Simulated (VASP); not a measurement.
The cell holds one Pd (fcc) (100) slab, with vacuum along c, ions free to move until forces fall under 0.03 eV/Å, no reconstruction beyond this cell, dipole correction on.

Here is the system:

```
Pd
1.0
    2.78821     0.00000     0.00000
    0.00000     2.78821     0.00000
    0.00000     0.00000    27.03421
Pd
6
Direct
  0.00000   0.50000   0.31948
  0.50000   0.00000   0.39139
  0.00000   0.50000   0.46371
  0.50000   0.00000   0.53629
  0.00000   0.50000   0.60861
  0.50000   0.00000   0.68052
```

The numbers are results of PBE GGA, VASP's PBE PAW potentials (set 64) (plane waves; VASP), not measurements. Run with 400 eV cut-off, 10×10×1 Γ-centred mesh, first-order Methfessel-Paxton smearing of 0.10 eV, potentials Pd.

Slab and bulk use different k-meshes, so the surface energy is good to a few per cent at best.

**Question.** Predict its surface energy, work function, band gap (on the k-mesh).

**Answer.** 
```yaml
surface_energy: 1.51 J/m^2
work_function: 5.09 eV
band gap (on the k-mesh): none (metal, semimetal or under 0.01 eV)
```

Measured: work function 5.48 eV (computed value off by -0.39 eV), as given by Abhirup Patra et al., Proceedings of the National Academy of Sciences (2017), arXiv:1702.08515.

The cell is a thin slab with vacuum, built from Pd (fcc): (100) face.
